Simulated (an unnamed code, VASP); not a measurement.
**Li2Si: VASP beside the unnamed code**

One calculation is typed for both programs; each brings its own data sets. How far apart do they land? Of the first pair: The structure shown is frame 20 of the unnamed code's trajectory.

Program: the unnamed code. Level of theory: plane waves, with VASP 6.6.1 beside it; LDA. Results are calculated unless marked as measured.

### Step 1. Set-up

The cell holds 24 atoms: 8 Si and 16 Li. Cell: a = 7.921 Å, b = 7.921 Å, c = 7.921 Å, α = 113.5°, β = 66.5°, γ = 113.5°. It derives from Li2Si. As first built, before any earlier steps moved the atoms or strained the cell (in the runner's words): kind md; temperature_k 600.

### Step 2. The unnamed code: dynamics, LDA

The unnamed code runs on its default PAW (the set named soft_2) files.

One frame of this run of dynamics is then solved in both programs, so the motion causes no difference.

input.yaml reads:

```yaml
crystal:
  lattice:
    - [0.0, -5.0136392861, -6.1324290037]
    - [-4.3419389872, -2.5068196431, 6.1324290037]
    - [-4.3419389872, 2.5068196431, -6.1324290037]
  atoms:
    - { symbol: Si, position: [0.56146664, 0.93853336, 0.56146664] }
    - { symbol: Si, position: [0.56146664, 0.43853336, 0.06146664] }
    - { symbol: Si, position: [0.06146664, 0.43853336, 0.56146664] }
    - { symbol: Si, position: [0.06146664, 0.93853336, 0.06146664] }
    - { symbol: Si, position: [0.43853336, 0.06146664, 0.43853336] }
    - { symbol: Si, position: [0.43853336, 0.56146664, 0.93853336] }
    - { symbol: Si, position: [0.93853336, 0.56146664, 0.43853336] }
    - { symbol: Si, position: [0.93853336, 0.06146664, 0.93853336] }
    - { symbol: Li, position: [0.29495245, 0.20504755, 0.29495245] }
    - { symbol: Li, position: [0.29495245, 0.70504755, 0.79495245] }
    - { symbol: Li, position: [0.79495245, 0.70504755, 0.29495245] }
    - { symbol: Li, position: [0.79495245, 0.20504755, 0.79495245] }
    - { symbol: Li, position: [0.70504755, 0.79495245, 0.70504755] }
    - { symbol: Li, position: [0.70504755, 0.29495245, 0.20504755] }
    - { symbol: Li, position: [0.20504755, 0.29495245, 0.70504755] }
    - { symbol: Li, position: [0.20504755, 0.79495245, 0.20504755] }
    - { symbol: Li, position: [0.85900134, 0.64099866, 0.85900134] }
    - { symbol: Li, position: [0.85900134, 0.14099866, 0.35900134] }
    - { symbol: Li, position: [0.35900134, 0.14099866, 0.85900134] }
    - { symbol: Li, position: [0.35900134, 0.64099866, 0.35900134] }
    - { symbol: Li, position: [0.14099866, 0.35900134, 0.14099866] }
    - { symbol: Li, position: [0.14099866, 0.85900134, 0.64099866] }
    - { symbol: Li, position: [0.64099866, 0.85900134, 0.14099866] }
    - { symbol: Li, position: [0.64099866, 0.35900134, 0.64099866] }
kpoints:
  mp_grid: { grid: [2, 2, 2] }
scf:
  occupations: { method: fermi_dirac, width: 0.05 }
  n_extra_bands: 25
hamiltonian:
  xc: lda
  pseudopotentials: { kind: paw }
output:
  forces: true
md:
  timestep: 1.0
  n_steps: 60
  ensemble: nvt_langevin
  temperature: 600
  seed: 17
```

On the command line:

```console
$ dft run input.yaml --threads 2 --pin off --max-ram 6144MiB --backend cpu --events-out ev --progress --plain --runs-dir out
```

Numbers of over 12 decimals in the logs are rounded to 6 here.

Log:

```text
Warning: md: disabling space-group detection — thermal motion breaks the input geometry's symmetry, so no spatial operation reduces the k-mesh or symmetrises the density; time reversal is kept, so that k and −k are solved as one point where they differ and the mesh holds both, and exact exchange and, on two spinor components, a DFT+U term hold to it where the run has them: on two components no moment then forms, and  [...]
scf.n_extra_bands = 25 over 40 filled bands (N_el = 80.0): the run solves 65 bands
Engine: dft, aarch64-unknown-linux-gnu
Pseudopotentials: kind: paw
Pseudopotential: Si, paw, valence charge 4, recommended cutoff 420 eV (normal), Si.paw
Pseudopotential: Li, paw, valence charge 3, recommended cutoff 420 eV (normal), Li.paw
Functional definition: SPW92
  exchange = slater_x
  correlation = pw_c
Crystal: 24 atoms, lattice volume = 400.489 Å³
Basis set: ecut = 420 eV, 7887 PW (Γ)
Bands: 65, of which v1, the nominal top of the filled ones, is band 40 counted from 1 (39 counted from 0)
Symmetry: 1 space group operations
k-points: 8
Non-local potential: Si, projectors of the file, l = 0: 2, l = 1: 2, l = 2: 2
Non-local potential: Li, projectors of the file, l = 0: 3, l = 1: 2, l = 2: 1
PAW form: soft (Blöchl's): semilocal exchange-correlation on the pseudo side does not see the compensation charge
PAW frozen core: Si, regenerated for the run's functional, and the local potential with it (the file was generated under x = pbe(κ = 0.804, μ = 0.219515), c = pbe(β = 0.066725))
PAW one-centre angular grid: Si, 110 points (default); XC on 64 Gauss nodes
PAW one-centre angular grid: Li, 110 points (default); XC on 64 Gauss nodes
Initial density: superposition of atomic densities (neutral atoms: chi_scale 0, normalization atom), corrected by the library's trained network
Initial wavefunctions: pseudopotential atomic-orbital guess
Functional: x = slater, c = lda
SCF iter   1: F=—  HF=-8101.468518 eV  |F-HF|=—  |Δ(HF+E_count)|=         —  Δρ=5.07e-3  dr2=5.11e-2  ethr=1.77e-3  ⟨swp⟩=7.0  Hψ=2550  notcnv=0  defer=62
preconditioner: auto → Resta (q_TF=auto, 2.086 Å⁻¹)  ε∞=4.2  [insulator: Δε(μ)=0.628 eV  Ē_g=7.191 eV  σ=0.050 eV  W_gap=0.74  n_scr=58 (ndim 8)  ℏωp=12.9 eV  f_vac=0.000  D(μ)=7.87/eV (n_scr^D=50)  ε∞_Penn≈4.2]
SCF iter   2: F=—  HF=-8101.396167 eV  |F-HF|=—  |Δ(HF+E_count)|=   7.24e-2  Δρ=2.34e-3  dr2=1.08e-2  ethr=6.39e-5  ⟨swp⟩=2.0  Hψ=991  notcnv=0  defer=116
SCF iter   3: F=—  HF=-8101.384066 eV  |F-HF|=—  |Δ(HF+E_count)|=   1.21e-2  Δρ=3.93e-4  dr2=7.95e-4  ethr=1.35e-5  ⟨swp⟩=2.0  Hψ=784  notcnv=0  defer=116
SCF iter   4: F=—  HF=-8101.384030 eV  |F-HF|=—  |Δ(HF+E_count)|=   3.57e-5  Δρ=9.87e-5  dr2=9.30e-5  ethr=9.94e-7  ⟨swp⟩=2.0  Hψ=544  notcnv=0  defer=116
SCF iter   5: F=—  HF=-8101.384009 eV  |F-HF|=—  |Δ(HF+E_count)|=   2.07e-5  Δρ=2.94e-5  dr2=9.35e-6  ethr=1.16e-7  ⟨swp⟩=2.0  Hψ=506  notcnv=0  defer=116
SCF iter   6: F=—  HF=-8101.384103 eV  |F-HF|=—  |Δ(HF+E_count)|=   9.43e-5  Δρ=1.40e-5  dr2=3.46e-6  ethr=1.17e-8  ⟨swp⟩=2.0  Hψ=550  notcnv=0  defer=116
SCF iter   7: F=—  HF=-8101.384103 eV  |F-HF|=—  |Δ(HF+E_count)|=   4.86e-7  Δρ=3.54e-6  dr2=5.64e-8  ethr=4.33e-9  ⟨swp⟩=2.0  Hψ=491  notcnv=0  defer=116
SCF iter   8: F=-8101.384103 eV  HF=-8101.384103 eV  |F-HF|=8.49e-9  |Δ(HF+E_count)|=   1.78e-8  Δρ=8.87e-7  dr2=1.13e-8  ethr=3.00e-11  ⟨swp⟩=4.0  Hψ=1358  notcnv=0
SCF 1 converged in 8 iterations: F = -8101.384103 eV  dr2 = 1.13e-8
  greatest PAW one-centre occupation: 1.000 electrons in one spin orbital (limit 2), on the Li atom at site 22 (counted from 0), in its partial waves of l = 0
NSCF: frozen V_eff on 8 k-points
md step     0: t =     0.00 fs  T =     0.0 K  F+E_penalty+E_count = -8101.38410293 eV  E_kin = 0.000000 eV  (8 SCF iters)
[...]
md step    57: t =    57.00 fs  T =   290.3 K  F+E_penalty+E_count = -8100.59632351 eV  E_kin = 0.900436 eV  (5 SCF iters)
[...]
md step    58: t =    58.00 fs  T =   288.3 K  F+E_penalty+E_count = -8100.58504309 eV  E_kin = 0.894351 eV  (5 SCF iters)
[...]
md step    59: t =    59.00 fs  T =   265.0 K  F+E_penalty+E_count = -8100.57213486 eV  E_kin = 0.822137 eV  (4 SCF iters)
[...]
md step    60: t =    60.00 fs  T =   261.3 K  F+E_penalty+E_count = -8100.55735008 eV  E_kin = 0.810561 eV  (7 SCF iters)
NSCF: frozen V_eff on 8 k-points
the band table was solved once a step of the walk had ended and its energy, with any forces and stress, was formed, with the checks that follow a solve (2381 applications of the Hamiltonian). They found nothing against the state; the energy, forces and stress were not computed again (output.eigenvalues in the input reference)
SCF converged after 7 iterations
Free energy (F): -8100.557350 eV
Harris-Foulkes:  -8100.557350 eV  (|F-HF|=2.41e-9)
Internal energy: -8100.504023 eV  (E = F + TS)
E sigma→0 (E₀):  -8100.530686 eV
Entropy (-TS):   -0.053328 eV (-2.222 meV/atom)
Fermi energy:    3.508912 eV
--- Per-component energies (eV) ---
  E_band       = -1350.770792
  E_kinetic    = 668.391389
  E_local      = -2312.063720  (includes V_loc(G=0)·N_el)
  E_nonlocal   = -310.874487
  E_hartree    = 701.102087
  E_xc         = -604.612627
  E_vxc        = -593.416631  (∫ρ·V_xc dr)
  E_paw        = -4184.034698  (= ΣΔE_a)
  E_vpaw       = -205.011858  (= ΣTr[D̂ρ^β])
  E_aug_tail   = 0.000267  (compensation charges beyond the density's cutoff)
  E_ewald      = -2059.086880
  E_core_change = 0.674646  (= ΣΔE_core)
  E_smearing   = -0.053328  (= −TS)
  E_closure    = 0.000000  (closes the sum)
  Σ components = -8100.557350   (vs F -8100.557350, Δ=0.00e0)
--- Forces (eV/Å), atoms counted from 1 ---
  atom   1  Si    -0.07634631     0.03320551    -0.00670518
  atom   2  Si    -0.04189967    -0.18625393     0.45252665
  atom   3  Si    -0.25671799    -0.05643918    -0.58612622
  atom   4  Si     0.11555873     0.38097921     0.19077251
  atom   5  Si    -0.23740472    -0.14789260    -0.06859729
  atom   6  Si     0.12405646     0.11669453    -0.34028657
  atom   7  Si    -0.12430376     0.00333005     0.71589887
  atom   8  Si     0.27744806    -0.35557028    -0.00994975
  atom   9  Li    -0.05217402    -0.16354254    -0.08392896
  atom  10  Li    -0.02198155    -0.02182852     0.38573819
  atom  11  Li    -0.29220748    -0.04828380    -0.03450947
  atom  12  Li     0.29251325    -0.15329268     0.62517343
  atom  13  Li     0.25626413    -0.01104881    -0.20178610
  atom  14  Li    -0.41833133     0.32056964    -0.24414710
  atom  15  Li     0.39001804    -0.09352150     0.35356817
  atom  16  Li     0.13303524    -0.09515663    -0.18214746
  atom  17  Li    -0.45799182     0.15958408    -0.02257457
  atom  18  Li     0.05458984     0.15828671    -0.31812128
  atom  19  Li     0.40871649     0.28997371    -0.28532327
  atom  20  Li    -0.21443469     0.22026409    -0.35586691
  atom  21  Li     0.27017740    -0.01887070     0.07737416
  atom  22  Li    -0.10170301     0.17958713     0.06703117
  atom  23  Li    -0.16113546    -0.41137429    -0.22621044
  atom  24  Li     0.13425026    -0.09940077     0.09819685
  max |Σ_I F_I| component: 3.91e-6 eV/Å
--- Band table (eV; the first three rows and the last of 8) ---
  k-point 0: bands = [... 36 lower, 2.3408, 2.6678, 2.7789, 4.7146, 4.7983, 4.8805, 5.0036, 5.0944, ... 21 higher]
  k-point 1: bands = [... 36 lower, 2.0782, 2.2661, 2.9378, 2.9588, 3.5206, 3.7576, 4.7482, 5.0523, ... 21 higher]
  k-point 2: bands = [... 36 lower, 2.0942, 2.1823, 2.7993, 3.0475, 3.7205, 3.7248, 4.7843, 4.9200, ... 21 higher]
  k-point 7: bands = [... 36 lower, 2.2516, 2.5326, 2.6407, 3.7652, 3.7950, 3.8482, 4.3760, 4.6879, ... 21 higher]
--- MD trajectory: 60 steps, t = 0.0 → 60.0 fs ---
  final state: T = 261.3 K   F+E_penalty+E_count = -8100.55735008 eV   E_kin = 0.810561 eV
```

Wall time 3.4 min (2 threads of Arm Neoverse V1, shared host); peak memory 0.83 GiB.

In the SCF lines HF is the Harris–Foulkes energy and dr2 the Hartree energy of the density residual, in eV; the loop may stop once dr2 is under the threshold and the program's other checks hold. Hψ counts applications of the Hamiltonian.

(Part 1 of 3 ends here.)

[Lines on the potential files, build, host, timing and source positions are cut from VASP's logs without a mark.]

[Logs are printed without paths, hosts, clocks, repeated set-up lines and the standing remarks that a program may print on its own settings, such as how far it seeks lower states.]

[Hosts, paths, dates, database ids (printed as entryN), source tags and the programs' standing remarks are cut or masked in the printed files.]

[VASP runs that did not converge can be left out without a line of their own.]
